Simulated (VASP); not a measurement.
# ZrSc (P-6m2) in VASP: single point with r2SCAN

Aim: the single point of ZrSc with r2SCAN.

Everything below comes from runs of VASP 6.6.1. Logs are shortened: lines on timing, memory, paths and dates and some standing lists are left out, and cuts for length are marked.

### 1 The cell of the first run

It takes space group P-6m2 (No. 187, hexagonal). Conventional cell: a = 3.283 Å, b = 3.283 Å, c = 5.155 Å, α = 90.00°, β = 90.00°, γ = 120.00°. Within 4.2 Å of Zr (site symmetry -6m2) lie 6 Sc at 3.20 Å and 6 Zr at 3.28 Å. Within 4.2 Å of Sc (site symmetry -6m2) lie 6 Zr at 3.20 Å and 6 Sc at 3.28 Å.

### 2 Single point, r2SCAN

The input, POSCAR:

```
ZrSc
1.0
    3.2828456728      0.0000000000      0.0000000000
   -1.6414228364      2.8430277493      0.0000000000
    0.0000000000      0.0000000000      5.1550053600
Zr Sc
1 1
Direct
    0.6666666667      0.3333333333      0.0000000000
    0.0000000000      0.0000000000      0.5000000000
```

The input, INCAR.step1:

```
ALGO = Normal ; EDIFF = 1E-4
ENCUT = 520 ; GGA = PE
ISMEAR = 0 ; LASPH = T
LCHARG = F ; LREAL = F
LWAVE = T ; NBANDS = 18
NELM = 60 ; PREC = Accurate
SIGMA = 0.15
```

The input, INCAR.step2:

```
ALGO = Normal ; EDIFF = 1E-6
ENCUT = 520 ; ISIF = 2
ISMEAR = 0 ; ISTART = 1
LASPH = T ; LCHARG = T
LELF = T ; LMIXTAU = T
LREAL = F ; LVHAR = T
LWAVE = F ; METAGGA = R2SCAN
NBANDS = 18 ; NELM = 60
PREC = Accurate ; SIGMA = 0.15
```

The input, KPOINTS:

```
k-points
0
Gamma
  18 18 10
```

Potentials or basis: VASP PAW PBE potentials, release 64 (Zr_sv, Sc_sv).

Run with:

```
cat potpaw_PBE.64/Zr_sv/POTCAR potpaw_PBE.64/Sc_sv/POTCAR > POTCAR
cp INCAR.step1 INCAR
mpirun -np 1 vasp_std > vasp.out
cp INCAR.step2 INCAR
mpirun -np 1 vasp_std > vasp.out
```

OUTCAR:

```text
EDIFF = 1E-6
   ENCUT = 520
   ISIF = 2
   ISMEAR = 0
   ISTART = 1
   LASPH = T
   LREAL = F
   METAGGA = R2SCAN
   NELM = 60
   PREC = Accurate

 ion  position               nearest neighbor table
   1  0.667  0.333  0.000-   2 3.20   2 3.20   2 3.20   2 3.20   2 3.20   2 3.20
   2  0.000  0.000  0.500-   1 3.20   1 3.20   1 3.20   1 3.20   1 3.20   1 3.20

  LATTYP: Found a hexagonal cell.
 ALAT       =     3.2828456728
 C/A-ratio  =     1.5702856222

  Lattice vectors:

 A1 = (   3.2828456728,   0.0000000000,   0.0000000000)
 A2 = (  -1.6414228364,   2.8430277493,   0.0000000000)
 A3 = (   0.0000000000,   0.0000000000,   5.1550053600)

Analysis of symmetry for initial positions (statically):
=====================================================================
 Subroutine PRICEL returns:
 Original cell was already a primitive cell.

 Routine SETGRP: Setting up the symmetry group for a
 hexagonal supercell.

 Subroutine GETGRP returns: Found 12 space group operations
 (whereof 12 operations were pure point group operations)
 out of a pool of 24 trial point group operations.

The static configuration has the point symmetry D_3h.

Analysis of symmetry for dynamics (positions and initial velocities):
=====================================================================
 Subroutine PRICEL returns:
 Original cell was already a primitive cell.

 Routine SETGRP: Setting up the symmetry group for a
 hexagonal supercell.

 Subroutine GETGRP returns: Found 12 space group operations
 (whereof 12 operations were pure point group operations)
 out of a pool of 24 trial point group operations.

The dynamic configuration has the point symmetry D_3h.

 Subroutine INISYM returns: Found 12 space group operations
 (whereof 12 operations are pure point group operations),
 and found     1 'primitive' translations

----------------------------------------------------------------------------------------

                                     Primitive cell

  volume of cell :      48.1128

  direct lattice vectors                    reciprocal lattice vectors
     3.282845673  0.000000000  0.000000000     0.304613771  0.175868843  0.000000000
    -1.641422836  2.843027749  0.000000000     0.000000000  0.351737685  0.000000000
     0.000000000  0.000000000  5.155005360     0.000000000  0.000000000  0.193986219

  length of vectors
     3.282845673  3.282845673  5.155005360     0.351737685  0.351737685  0.193986219

  position of ions in fractional coordinates (direct lattice)
     0.666666667  0.333333333  0.000000000
     0.000000000  0.000000000  0.500000000

  ion indices of the primitive-cell ions
   primitive index   ion index
                 1           1
                 2           2

----------------------------------------------------------------------------------------

 KPOINTS: k-points

Automatic generation of k-mesh.
 Grid dimensions read from file:
 generate k-points for:   18   18   10

 Generating k-lattice:

  Cartesian coordinates                     Fractional coordinates (reciprocal lattice)
     0.016922987  0.009770491  0.000000000     0.055555556  0.000000000  0.000000000
     0.000000000  0.019540983  0.000000000     0.000000000  0.055555556  0.000000000
     0.000000000  0.000000000  0.019398622     0.000000000  0.000000000  0.100000000

  Length of vectors
     0.019540983  0.019540983  0.019398622

  Shift w.r.t. Gamma in fractional coordinates (k-lattice)
     0.000000000  0.000000000  0.000000000

 Subroutine IBZKPT returns following result:
 ===========================================

 Found    222 irreducible k-points:

 Following reciprocal coordinates:
            Coordinates               Weight
  0.000000  0.000000  0.000000      1.000000
  0.055556  0.000000  0.000000      6.000000
  0.111111  0.000000  0.000000      6.000000
  0.166667  0.000000  0.000000      6.000000
  0.222222  0.000000  0.000000      6.000000
  0.277778 -0.000000  0.000000      6.000000
[... 16 lines left out ...]
  0.333333  0.111111  0.000000     12.000000
  0.388889  0.111111  0.000000     12.000000
 [... further k-points ...]
   k-points           NKPTS =    222   k-points in BZ     NKDIM =    222   number of bands    NBANDS=     18
   number of dos      NEDOS =    301   number of ions     NIONS =      2
   total plane-waves  NPLWV =  23040
   dimension x,y,z NGX =    24 NGY =   24 NGZ =   40
   dimension x,y,z NGXF=    48 NGYF=   48 NGZF=   80
   ions per type =               1   1
   NGX,Y,Z   is equivalent  to a cutoff of  12.15, 12.15, 12.90 a.u.
   NGXF,Y,Z  is equivalent  to a cutoff of  24.31, 24.31, 25.80 a.u.
 SYSTEM =  unknown system
   PREC   = accura    normal or accurate (medium, high low for compatibility)
   ISTART =      1    job   : 0-new  1-cont  2-samecut
   ICHARG =      0    charge: 1-file 2-atom 10-const
   ISPIN  =      1    spin polarized calculation?
   LNONCOLLINEAR =      F non collinear calculations
   LSORBIT =      F    spin-orbit coupling
   LASPH  =      T    aspherical Exc in radial PAW
   ENCUT  =  520.0 eV  38.22 Ry    6.18 a.u.   6.10  6.10  9.58*2*pi/ulx,y,z
   NELM   =     60;   NELMIN=  2; NELMDL=  0     # of ELM steps
   EDIFF  = 0.1E-05   stopping-criterion for ELM
   LREAL  =      F    real-space projection
   EDIFFG = 0.1E-04   stopping-criterion for IOM
   NSW    =      0    number of steps for IOM
   IBRION =     -1    ionic relax: 0-MD 1-quasi-New 2-CG
   NFREE  =      0    steps in history (QN), initial steepest desc. (CG)
   ISIF   =      2    stress and relaxation
   ISYM   =      2    0-nonsym 1-usesym 2-fastsym
   POTIM  = 0.5000    time-step for ionic-motion
   TEBEG  =    0.0;   TEEND  =   0.0 temperature during run
   PSTRESS=    0.0 pullay stress
   NELECT =      23.0000    total number of electrons
   NUPDOWN=      -1.0000    fix difference up-down
   EMIN   =  10.00;   EMAX   =-10.00  energy-range for DOS
   EFERMI =   0.00;   METHOD = LEGACY
   ISMEAR =     0;   SIGMA  =   0.15  broadening in eV -4-tet -1-fermi 0-gaus
   EFERMI_NEDOS =   21; number of points for ismear=-14 and -15
   IALGO  =     38    algorithm
   IMIX   =      4    mixing-type and parameters
     AMIX     =   0.40;   BMIX     =  1.00
     AMIX_MAG =   1.60;   BMIX_MAG =  1.00
  volume/ion in A,a.u.               =      24.06       162.34
  Fermi-wavevector in a.u.,A,eV,Ry     =   1.280061  2.418964 22.293898  1.638555
  Thomas-Fermi vector in A             =   2.412510
   LORBIT       =      0    0 simple, 1 ext, 2 COOP (PROOUT), +10 PAW based schemes
   METAGGA = R2SCAN    functional components
   LHFCALC =     F    Hartree Fock is set to
   AEXX    =    0.0000 exact exchange contribution
   IVDW    =     0    specifies the selected vdW correction
   LEPSILON=     F    determine dielectric tensor
   LRPA    =     F    only Hartree local field effects (RPA)
 non-spin polarized calculation
 Gauss-broadening in eV      SIGMA  =   0.15
  energy-cutoff  :      520.00
  volume of cell :       48.11
 maximum number of plane-waves:      1317
   NGX = 13   NGY = 13   NGZ = 19

 number of electron      23.0000001 magnetization

 Free energy of the ion-electron system (eV)
  ---------------------------------------------------
  ext. energy  EPLUGINS =         0.00000000
  ---------------------------------------------------
  free energy    TOTEN  =       -34.11606355 eV

  energy without entropy =      -34.08191097  energy(sigma->0) =      -34.09898726

 E-fermi :   6.1457     XC(G=0): -11.2565

 val. band max:        6.1427342783   @ k =   0.1667   0.0000   0.1000
 cond. band min:       6.1492341622   @ k =   0.2222   0.0556   0.1000
 fundamental gap:      0.0064998838
 Fermi energy:         6.1456591778

 k-point     1 :       0.0000    0.0000    0.0000
  band No.  band energies     occupation
      1     -45.2234      2.00000
      2     -44.2092      2.00000
      3     -22.9871      2.00000
      4     -22.7267      2.00000
      5     -22.7266      2.00000
      6     -21.5288      2.00000
[... 10 lines left out ...]
     17       8.7561      0.00000
     18       8.7561      0.00000

 k-point     2 :       0.0556    0.0000    0.0000
  band No.  band energies     occupation
      1     -45.2221      2.00000
      2     -44.2071      2.00000
      3     -22.9836      2.00000
      4     -22.7360      2.00000
      5     -22.7288      2.00000
      6     -21.5284      2.00000
[... 10 lines left out ...]
     17       8.6733      0.00000
     18       8.6950      0.00000

 k-point     3 :       0.1111    0.0000    0.0000
  band No.  band energies     occupation
      1     -45.2185      2.00000
      2     -44.2009      2.00000
      3     -22.9735      2.00000
      4     -22.7626      2.00000
      5     -22.7352      2.00000
      6     -21.5273      2.00000
[... 10 lines left out ...]
     17       8.5336      0.00000
     18       8.5918      0.00000

 k-point     4 :       0.1667    0.0000    0.0000
  band No.  band energies     occupation
      1     -45.2131      2.00000
      2     -44.1913      2.00000
      3     -22.9580      2.00000
      4     -22.8033      2.00000
      5     -22.7450      2.00000
      6     -21.5257      2.00000
[... 375 lines left out ...]
      4     -22.8940      2.00000
      5     -22.7995      2.00000
      6     -21.6541      2.00000
[... 10 lines left out ...]
     17       9.8881      0.00000
     18      10.6261      0.00000

 k-point    23 :       0.3333    0.1111    0.0000
  band No.  band energies     occupation
      1     -45.1854      2.00000
      2     -44.1430      2.00000
      3     -22.9874      2.00000
      4     -22.8792      2.00000
      5     -22.8117      2.00000
      6     -21.7223      2.00000
[... 10 lines left out ...]
     17      10.2886      0.00000
     18      10.9871      0.00000

 k-point    24 :       0.3889    0.1111    0.0000
  band No.  band energies     occupation
      1     -45.1820      2.00000
      2     -44.1371      2.00000
      3     -23.0098      2.00000
      4     -22.8695      2.00000
      5     -22.8196      2.00000
      6     -21.7665      2.00000
[... 10 lines left out ...]
     17      10.6467      0.00000
     18      11.0004      0.00000

 [... further k-points ...]

------------------------ aborting loop because EDIFF is reached ----------------------------------------

  FORCE on cell =-STRESS in cart. coord.  units (eV):
  Direction    XX          YY          ZZ          XY          YZ          ZX
  --------------------------------------------------------------------------------------
  -------------------------------------------------------------------------------------
  Total       -0.0667719     -0.0667719     -0.0279868      0.0000000      0.0000000     -0.0000000
  in kB       -2.2235347     -2.2235347     -0.9319740      0.0000000      0.0000000     -0.0000000
  external PRESSURE =      -1.7930144 kB  Pullay stress =       0.0000000 kB

 VOLUME and BASIS-vectors are now :
 -----------------------------------------------------------------------------
  energy-cutoff  :      520.00
  volume of cell :       48.11
      direct lattice vectors                 reciprocal lattice vectors
     3.282845673  0.000000000  0.000000000     0.304613771  0.175868843  0.000000000
    -1.641422836  2.843027749  0.000000000     0.000000000  0.351737685  0.000000000
     0.000000000  0.000000000  5.155005360     0.000000000  0.000000000  0.193986219

 POSITION                                       TOTAL-FORCE (eV/Angst)
 -----------------------------------------------------------------------------------
      1.64142      0.94768      0.00000         0.000000     -0.000000      0.000000
      0.00000      0.00000      2.57750         0.000000      0.000000      0.000000
 -----------------------------------------------------------------------------------
    total drift:                               -0.000000      0.000000      0.000000

  FREE ENERGIE OF THE ION-ELECTRON SYSTEM (eV)
  ---------------------------------------------------
  free  energy   TOTEN  =       -34.1160635534 eV

  energy  without entropy=      -34.0819109743  energy(sigma->0) =      -34.09898726
```

Wall time 7.8 min (1 thread of AMD EPYC 7R13 (Zen 3), shared host); peak memory 0.3 GiB.

Results:

```
Free energy            : -34.1161 eV
Pressure               : -0.2 GPa
Band gap on the k mesh : zero (an odd number of electrons rules out a gap without spin polarisation)
```

Caveat: the PAW data sets were made with another functional, which shifts forces and pressure a little.
